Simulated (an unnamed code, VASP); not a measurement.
# CoO in two plane-wave programs, part 2 of 2

Aim: how closely do two programs agree when they are given the same cell, functional and k mesh? The cell is taken from a series of runs on this material, whose earlier steps may have relaxed, scaled, displaced or heated it; both programs get it as it stands.

VASP 6.6.1 and the unnamed code.

So far: Starting point; the unnamed code: zone-centre phonons, PBEsol, DFT+U.

## Step 3: VASP: zone-centre phonons, PBEsol, DFT+U

Level of this step: PBEsol, DFT+U (Co d 3.32 eV), spin-polarised from a ferromagnetic start; plane waves and PAW (Co, O) (VASP).

The same cell, functional, mesh and smearing now go to VASP, with its own data sets.

Lines of VASP's logs that name or quote its potential files are left out.

The input, INCAR:

```
SYSTEM = CoO
PREC = Accurate
ENCUT = 600
EDIFF = 1E-08
NELM = 200
ISMEAR = -1
SIGMA = 0.08
LREAL = .FALSE.
ALGO = Normal
GGA = PS
NBANDS = 16
ISPIN = 2
MAGMOM = 2.58 0.25
LDAU = .TRUE.
LDAUTYPE = 2
LDAUL = 2 -1
LDAUU = 3.32 0
LDAUJ = 0 0
LDAUPRINT = 1
LASPH = .TRUE.
LMAXMIX = 4
LORBIT = 11
LWAVE = .FALSE.
LCHARG = .FALSE.
ISIF = 2
IBRION = 6
NFREE = 2
POTIM = 0.015
NSW = 1
GGA_COMPAT = .FALSE.
KPAR = 2
```

The input, POSCAR:

```
CoO
1.0
    0.0000000000      2.0998179733      2.0998179733
    2.0998179733      0.0000000000      2.0998179733
    2.0998179733      2.0998179733      0.0000000000
Co O
1 1
Direct
    0.0000000000      0.0000000000      0.0000000000
    0.5000000000      0.5000000000      0.5000000000
```

The input, KPOINTS:

```
Automatic mesh
0
Gamma
16 16 16
0 0 0
```

Potentials, in the order of the species: Co and O (PBE family, release 64).

Command:

```sh
> mpirun -np 2 vasp_std
```

Numbers of over 12 decimals in the logs are rounded to 6 here.

The program printed:

```text
[banner, memory and clock lines left out]
running    2 mpi-ranks, on    1 nodes
 distrk:  each k-point on    1 cores,    2 groups
 distr:  one band on    1 cores,    1 groups

 POSCAR found type information on POSCAR CoO
 POSCAR found :  2 types and       2 ions
|                                                                             |
|               ----> ADVICE to this user running VASP <----                  |
|                                                                             |
|     You enforced a specific xc type in the INCAR file but a different       |
|     [... a line on the potential file left out ...]
|     I HOPE YOU KNOW WHAT YOU ARE DOING!                                     |
|                                                                             |

 LDA part: xc-table for (Slater+PW92), standard interpolation
 POSCAR, INCAR and KPOINTS ok, starting setup
 FFT: planning ... GRIDC
 FFT: planning ... GRID_SOFT
 FFT: planning ... GRID
 WAVECAR not read
 entering main loop
       N       E                     dE             d eps       ncg     rms          rms(c)
DAV:   1     0.810422044310E+02    0.81042E+02   -0.75331E+03  9528   0.123E+03
DAV:   2    -0.950376325515E+01   -0.90546E+02   -0.78081E+02 10456   0.249E+02
DAV:   3    -0.139899908486E+02   -0.44862E+01   -0.44437E+01 11136   0.603E+01
DAV:   4    -0.140359512549E+02   -0.45960E-01   -0.45950E-01 11864   0.582E+00
DAV:   5    -0.140371717074E+02   -0.12205E-02   -0.12204E-02 11528   0.925E-01    0.164E+01
DAV:   6    -0.126029598988E+02    0.14342E+01   -0.14504E+01 12008   0.700E+01    0.177E+01
DAV:   7    -0.122126212080E+02    0.39034E+00   -0.29420E+00 10672   0.405E+01    0.857E+00
DAV:   8    -0.122359881218E+02   -0.23367E-01   -0.21161E-01 11424   0.799E+00    0.483E+00
DAV:   9    -0.122473855307E+02   -0.11397E-01   -0.10561E-01 14720   0.584E+00    0.132E+00
DAV:  10    -0.122422481195E+02    0.51374E-02   -0.27830E-02 12760   0.400E+00    0.183E-01
DAV:  11    -0.122422679762E+02   -0.19857E-04   -0.43658E-03 13320   0.928E-01    0.887E-02
DAV:  12    -0.122422864902E+02   -0.18514E-04   -0.30644E-04 12568   0.266E-01    0.369E-02
DAV:  13    -0.122423032190E+02   -0.16729E-04   -0.58936E-05 14224   0.114E-01    0.221E-02
DAV:  14    -0.122423060786E+02   -0.28596E-05   -0.92977E-06 11576   0.389E-02    0.736E-03
DAV:  15    -0.122423056885E+02    0.39010E-06   -0.16224E-06 12496   0.135E-02    0.318E-03
DAV:  16    -0.122423055510E+02    0.13750E-06   -0.31105E-07 12352   0.710E-03    0.128E-03
DAV:  17    -0.122423055488E+02    0.22101E-08   -0.33049E-08 10736   0.203E-03
   1 F= -.12242306E+02 E0= -.12204766E+02  d E =-.750794E-01  mag=     2.9909
[...]
2 F= -.12241758E+02 E0= -.12204221E+02  d E =-.750723E-01  mag=     2.9910
[...]
3 F= -.12241758E+02 E0= -.12204221E+02  d E =-.750723E-01  mag=     2.9910
[...]
4 F= -.12241753E+02 E0= -.12204217E+02  d E =-.750724E-01  mag=     2.9910
 Finite differences progress:
  Degree of freedom:   2/  2
  Displacement:        1/  2
  Total:               3/  4
 bond charge predicted
       N       E                     dE             d eps       ncg     rms          rms(c)
DAV:   1    -0.122380924536E+02    0.36606E-02   -0.33546E+00 22336   0.129E+01    0.282E-01
DAV:   2    -0.122419937292E+02   -0.39013E-02   -0.43455E-02 26888   0.185E+00    0.146E-01
DAV:   3    -0.122417513594E+02    0.24237E-03   -0.66293E-04 27480   0.247E-01    0.123E-01
DAV:   4    -0.122418313094E+02   -0.79950E-04   -0.52477E-04 28472   0.172E-01    0.770E-02
DAV:   5    -0.122422276547E+02   -0.39635E-03   -0.11997E-03 25448   0.158E-01    0.173E-01
DAV:   6    -0.122417430971E+02    0.48456E-03   -0.34582E-03 25816   0.256E-01    0.190E-02
DAV:   7    -0.122417528483E+02   -0.97511E-05   -0.62581E-06 28976   0.314E-02    0.110E-02
DAV:   8    -0.122417529395E+02   -0.91247E-07   -0.11140E-06 30032   0.158E-02    0.433E-03
DAV:   9    -0.122417530832E+02   -0.14366E-06   -0.42484E-07 27392   0.640E-03    0.144E-03
DAV:  10    -0.122417530734E+02    0.97800E-08   -0.29077E-08 22592   0.155E-03
   5 F= -.12241753E+02 E0= -.12204217E+02  d E =-.750723E-01  mag=     2.9910
 Finite differences progress:
  Degree of freedom:   2/  2
  Displacement:        2/  2
  Total:               4/  4
```

Parts of OUTCAR (step 3):

```text
ion  position               nearest neighbor table
   1  0.000  0.000  0.000-   2 2.10   2 2.10   2 2.10   2 2.10   2 2.10   2 2.10
   2  0.500  0.500  0.500-   1 2.10   1 2.10   1 2.10   1 2.10   1 2.10   1 2.10

  LATTYP: Found a face centered cubic cell.
 ALAT       =     4.1996359466

 Subroutine GETGRP returns: Found 48 space group operations
 (whereof 48 operations were pure point group operations)

The static configuration has the point symmetry O_h .

 Found    145 irreducible k-points:

   k-points           NKPTS =    145   k-points in BZ     NKDIM =    145   number of bands    NBANDS=     16

   dimension x,y,z NGX =    24 NGY =   24 NGZ =   24
   dimension x,y,z NGXF=    48 NGYF=   48 NGZF=   48

   ENCUT  =  600.0 eV  44.10 Ry    6.64 a.u.   5.93  5.93  5.93*2*pi/ulx,y,z

   NELECT =      15.0000    total number of electrons

 k-points in reciprocal lattice and weights: Automatic mesh
   0.00000000  0.00000000  0.00000000       0.000
   0.06250000  0.00000000  0.00000000       0.002
   0.12500000  0.00000000  0.00000000       0.002
   0.18750000  0.00000000  0.00000000       0.002
   0.25000000  0.00000000  0.00000000       0.002
   0.31250000  0.00000000  0.00000000       0.002
   0.37500000  0.00000000  0.00000000       0.002
   0.43750000  0.00000000  0.00000000       0.002
   0.50000000  0.00000000  0.00000000       0.001
[...]
14      25.6950      0.00000
    ...

 k-point     2 :       0.0625    0.0000    0.0000
  band No.  band energies     occupation
    ...
      5       3.6100      1.00000
      6       3.6118      1.00000
      7       5.0705      1.00000
      8       5.4185      1.00000
      9       5.4218      1.00000
     10       9.8685      0.00000
     11      23.8661      0.00000
     12      25.6438      0.00000
     13      25.6444      0.00000
     14      26.7992      0.00000
    ...

 k-point     3 :       0.1250    0.0000    0.0000
  band No.  band energies     occupation
    ...
      5       3.6732      1.00000
      6       3.6740      1.00000
      7       4.8232      1.00000
      8       5.8327      1.00000
      9       5.8350      1.00000
     10      10.5876      0.00000
     11      22.3511      0.00000
     12      25.3944      0.00000
     13      25.3945      0.00000
     14      27.6101      0.00000
    ...

 k-point     4 :       0.1875    0.0000    0.0000
  band No.  band energies     occupation
    ...
      5       3.7868      1.00000
      6       3.7872      1.00000
      7       4.7444      1.00000
      8       6.3144      1.00000
      9       6.3161      1.00000
     10      11.4518      0.00000
     11      20.9483      0.00000
     12      24.7828      0.00000
     13      24.7836      0.00000
     14      27.9271      0.00000
    ...

 k-point     5 :       0.2500    0.0000    0.0000
  band No.  band energies     occupation
    ...
      5       3.9281      1.00000
      6       3.9284      1.00000
      7       4.8038      1.00000
      8       6.7810      1.00000
      9       6.7823      1.00000
     10      12.2735      0.00000
     11      19.7497      0.00000
     12      23.9493      0.00000
     13      23.9503      0.00000
     14      28.0562      0.00000
    ...

 k-point     6 :       0.3125    0.0000    0.0000
  band No.  band energies     occupation
    ...
      5       4.0740      1.00000
      6       4.0741      1.00000
      7       4.9319      1.00000
      8       7.1878      0.99987
      9       7.1887      0.99987
     10      12.9125      0.00000
     11      18.8503      0.00000
     12      23.1351      0.00000
     13      23.1363      0.00000
     14      28.1731      0.00000
    ...

 spin component 2
 k-point     1 :       0.0000    0.0000    0.0000
  band No.  band energies     occupation
    ...
      3       5.7536      1.00000
      4       5.7555      1.00000
      5       6.6811      1.00000
      6       6.6866      1.00000
      7       6.6867      1.00000
      8       9.3735      0.00000
      9       9.3770      0.00000
     10      10.1047      0.00000
     11      25.0756      0.00000
     12      26.9272      0.00000
    ...

  Total       -0.3512343     -0.3590465     -0.3590465     -0.0000000      0.0000000      0.0000000
  in kB      -30.3901297    -31.0660744    -31.0660744     -0.0000000      0.0000000      0.0000000
  external PRESSURE =     -30.8407595 kB  Pullay stress =       0.0000000 kB

  energy-cutoff  :      600.00
  volume of cell :       18.52
      direct lattice vectors                 reciprocal lattice vectors
     0.000000000  2.099817973  2.099817973    -0.238115878  0.238115878  0.238115878
     2.099817973  0.000000000  2.099817973     0.238115878 -0.238115878  0.238115878
     2.099817973  2.099817973  0.000000000     0.238115878  0.238115878 -0.238115878

 POSITION                                       TOTAL-FORCE (eV/Angst)
 -----------------------------------------------------------------------------------
      0.00000      0.00000      0.00000        -0.068033      0.000000      0.000000
      2.08482      2.09982      2.09982         0.068033      0.000000      0.000000
 -----------------------------------------------------------------------------------
    total drift:                                0.000259     -0.000001     -0.000001

  FREE ENERGIE OF THE ION-ELECTRON SYSTEM (eV)
  ---------------------------------------------------
  free  energy   TOTEN  =       -12.2417530734 eV

  energy  without entropy=      -12.1666807394  energy(sigma->0) =      -12.20421691

 Eigenvectors and eigenvalues of the dynamical matrix
 ----------------------------------------------------

   1 f  =    9.383792 THz    58.960106 2PiTHz  313.009617 cm-1    38.808229 meV
             X         Y         Z           dx          dy          dz
      0.000000  0.000000  0.000000    -0.461619    0.000000    0.000000
      2.099818  2.099818  2.099818     0.887078    0.000000    0.000000

   2 f  =    9.383792 THz    58.960106 2PiTHz  313.009617 cm-1    38.808229 meV
             X         Y         Z           dx          dy          dz
      0.000000  0.000000  0.000000     0.000000    0.461619    0.000000
      2.099818  2.099818  2.099818     0.000000   -0.887078    0.000000

   3 f  =    9.383792 THz    58.960106 2PiTHz  313.009617 cm-1    38.808229 meV
             X         Y         Z           dx          dy          dz
      0.000000  0.000000  0.000000     0.000000    0.000000   -0.461619
      2.099818  2.099818  2.099818     0.000000    0.000000    0.887078

   4 f/i=    0.004948 THz     0.031089 2PiTHz    0.165046 cm-1     0.020463 meV
             X         Y         Z           dx          dy          dz
      0.000000  0.000000  0.000000     0.000000   -0.887078    0.000000
      2.099818  2.099818  2.099818     0.000000   -0.461619    0.000000

   5 f/i=    0.004948 THz     0.031089 2PiTHz    0.165046 cm-1     0.020463 meV
             X         Y         Z           dx          dy          dz
      0.000000  0.000000  0.000000     0.000000    0.000000    0.887078
      2.099818  2.099818  2.099818     0.000000    0.000000    0.461619

   6 f/i=    0.004948 THz     0.031089 2PiTHz    0.165046 cm-1     0.020463 meV
             X         Y         Z           dx          dy          dz
      0.000000  0.000000  0.000000    -0.887078    0.000000    0.000000
      2.099818  2.099818  2.099818    -0.461619    0.000000    0.000000

 ELASTIC MODULI CONTR FROM IONIC RELAXATION (kBar)
 Direction    XX          YY          ZZ          XY          YZ          ZX
 --------------------------------------------------------------------------------
 XX           0.0000      0.0000      0.0000      0.0000      0.0000      0.0000
 YY           0.0000      0.0000      0.0000      0.0000      0.0000      0.0000
 ZZ           0.0000      0.0000      0.0000      0.0000      0.0000      0.0000
 XY           0.0000      0.0000      0.0000      0.0000      0.0000      0.0000
 YZ           0.0000      0.0000      0.0000      0.0000      0.0000      0.0000
 ZX           0.0000      0.0000      0.0000      0.0000      0.0000      0.0000
 --------------------------------------------------------------------------------

 total charge
# of ion       s       p       d       tot
------------------------------------------
    1        0.313   0.398   7.173   7.884
    2        1.543   3.449   0.000   4.992
--------------------------------------------------
tot          1.856   3.847   7.173  12.876

 magnetization (x)
# of ion       s       p       d       tot
------------------------------------------
    1        0.020   0.019   2.677   2.716
    2        0.025   0.237   0.000   0.262
--------------------------------------------------
tot          0.045   0.256   2.677   2.978

[... 5 further parts left out ...]
```

The cell holds one magnetic atom, so no antiferromagnetic order fits into it. The last energy, forces, stress and levels in OUTCAR belong to the last displaced cell, not to the cell of POSCAR. The PAW data sets were made with PBE, which is usual practice but a small mismatch for other functionals.

Levels, forces or a CONTCAR printed for this step are those of its last displaced cell, not of the structure at rest.

## Step 4: Comparison

Known differences besides the potentials themselves: VASP starts from the moments at which the unnamed code ended; U acts on the PAW sphere in VASP and on atomic orbitals in the unnamed code, so only states and trends compare; the data sets hold 23 valence electrons in the unnamed code (on its default PAW (the set named soft_2) files) and 15 in VASP; the cutoff is 340 eV in the unnamed code and 600 eV in VASP; the unnamed code makes its cores anew for this functional, VASP keeps those of its PBE data sets; VASP uses finite displacements, the unnamed code perturbation theory; the unnamed code's log warns that its cutoff lies below the recommended one. Total energies have different zeros and are not compared.

Zone-centre modes by rising frequency (cm⁻¹; imaginary ones negative):

| program | modes |
| --- | --- |
| unnamed code | 0.0, 0.0, 0.0, 284.5, 356.5, 356.5 |
| VASP | -0.2, -0.2, -0.2, 313.0, 313.0, 313.0 |

The run of VASP shows no gap on this mesh, while the other program finds a gap of 0.91 eV: the two runs may hold unlike electronic states. The two lists differ in the order or number of single and degenerate modes, so they aren't paired one by one; the r.m.s. figure in the results sets the two lists side by side in order. Moments aren't recorded for both runs of this pair, so they may hold unlike magnetic states.

## Step 5: Outcome

```
r.m.s. difference of the optical zone-centre modes, each program's sorted by frequency (zone-centre phonons, PBEsol, DFT+U) : 39 cm⁻¹
```

The r.m.s. difference of the optical zone-centre modes, each program's sorted by frequency is 39 cm⁻¹ (zone-centre phonons, PBEsol, DFT+U). The data sets hold unlike numbers of valence electrons (23 in the unnamed code and 15 in VASP), so part of the differences may come from the potentials. What causes the difference of the zone-centre phonons, PBEsol, DFT+U pair stays open here; the unnamed code's own log doubts the convergence of this run. 1 further pair of this series is not shown here. How closely two codes agree says nothing of how well the functional describes the real material.

[Lines on the potential files, build, host, timing and source positions are cut from VASP's logs without a mark.]

[Logs are printed without paths, hosts, clocks, repeated set-up lines and the standing remarks that a program may print on its own settings, such as how far it seeks lower states.]

[Hosts, paths, dates, database ids (printed as entryN), source tags and the programs' standing remarks are cut or masked in the printed files.]

[VASP runs that did not converge can be left out without a line of their own.]
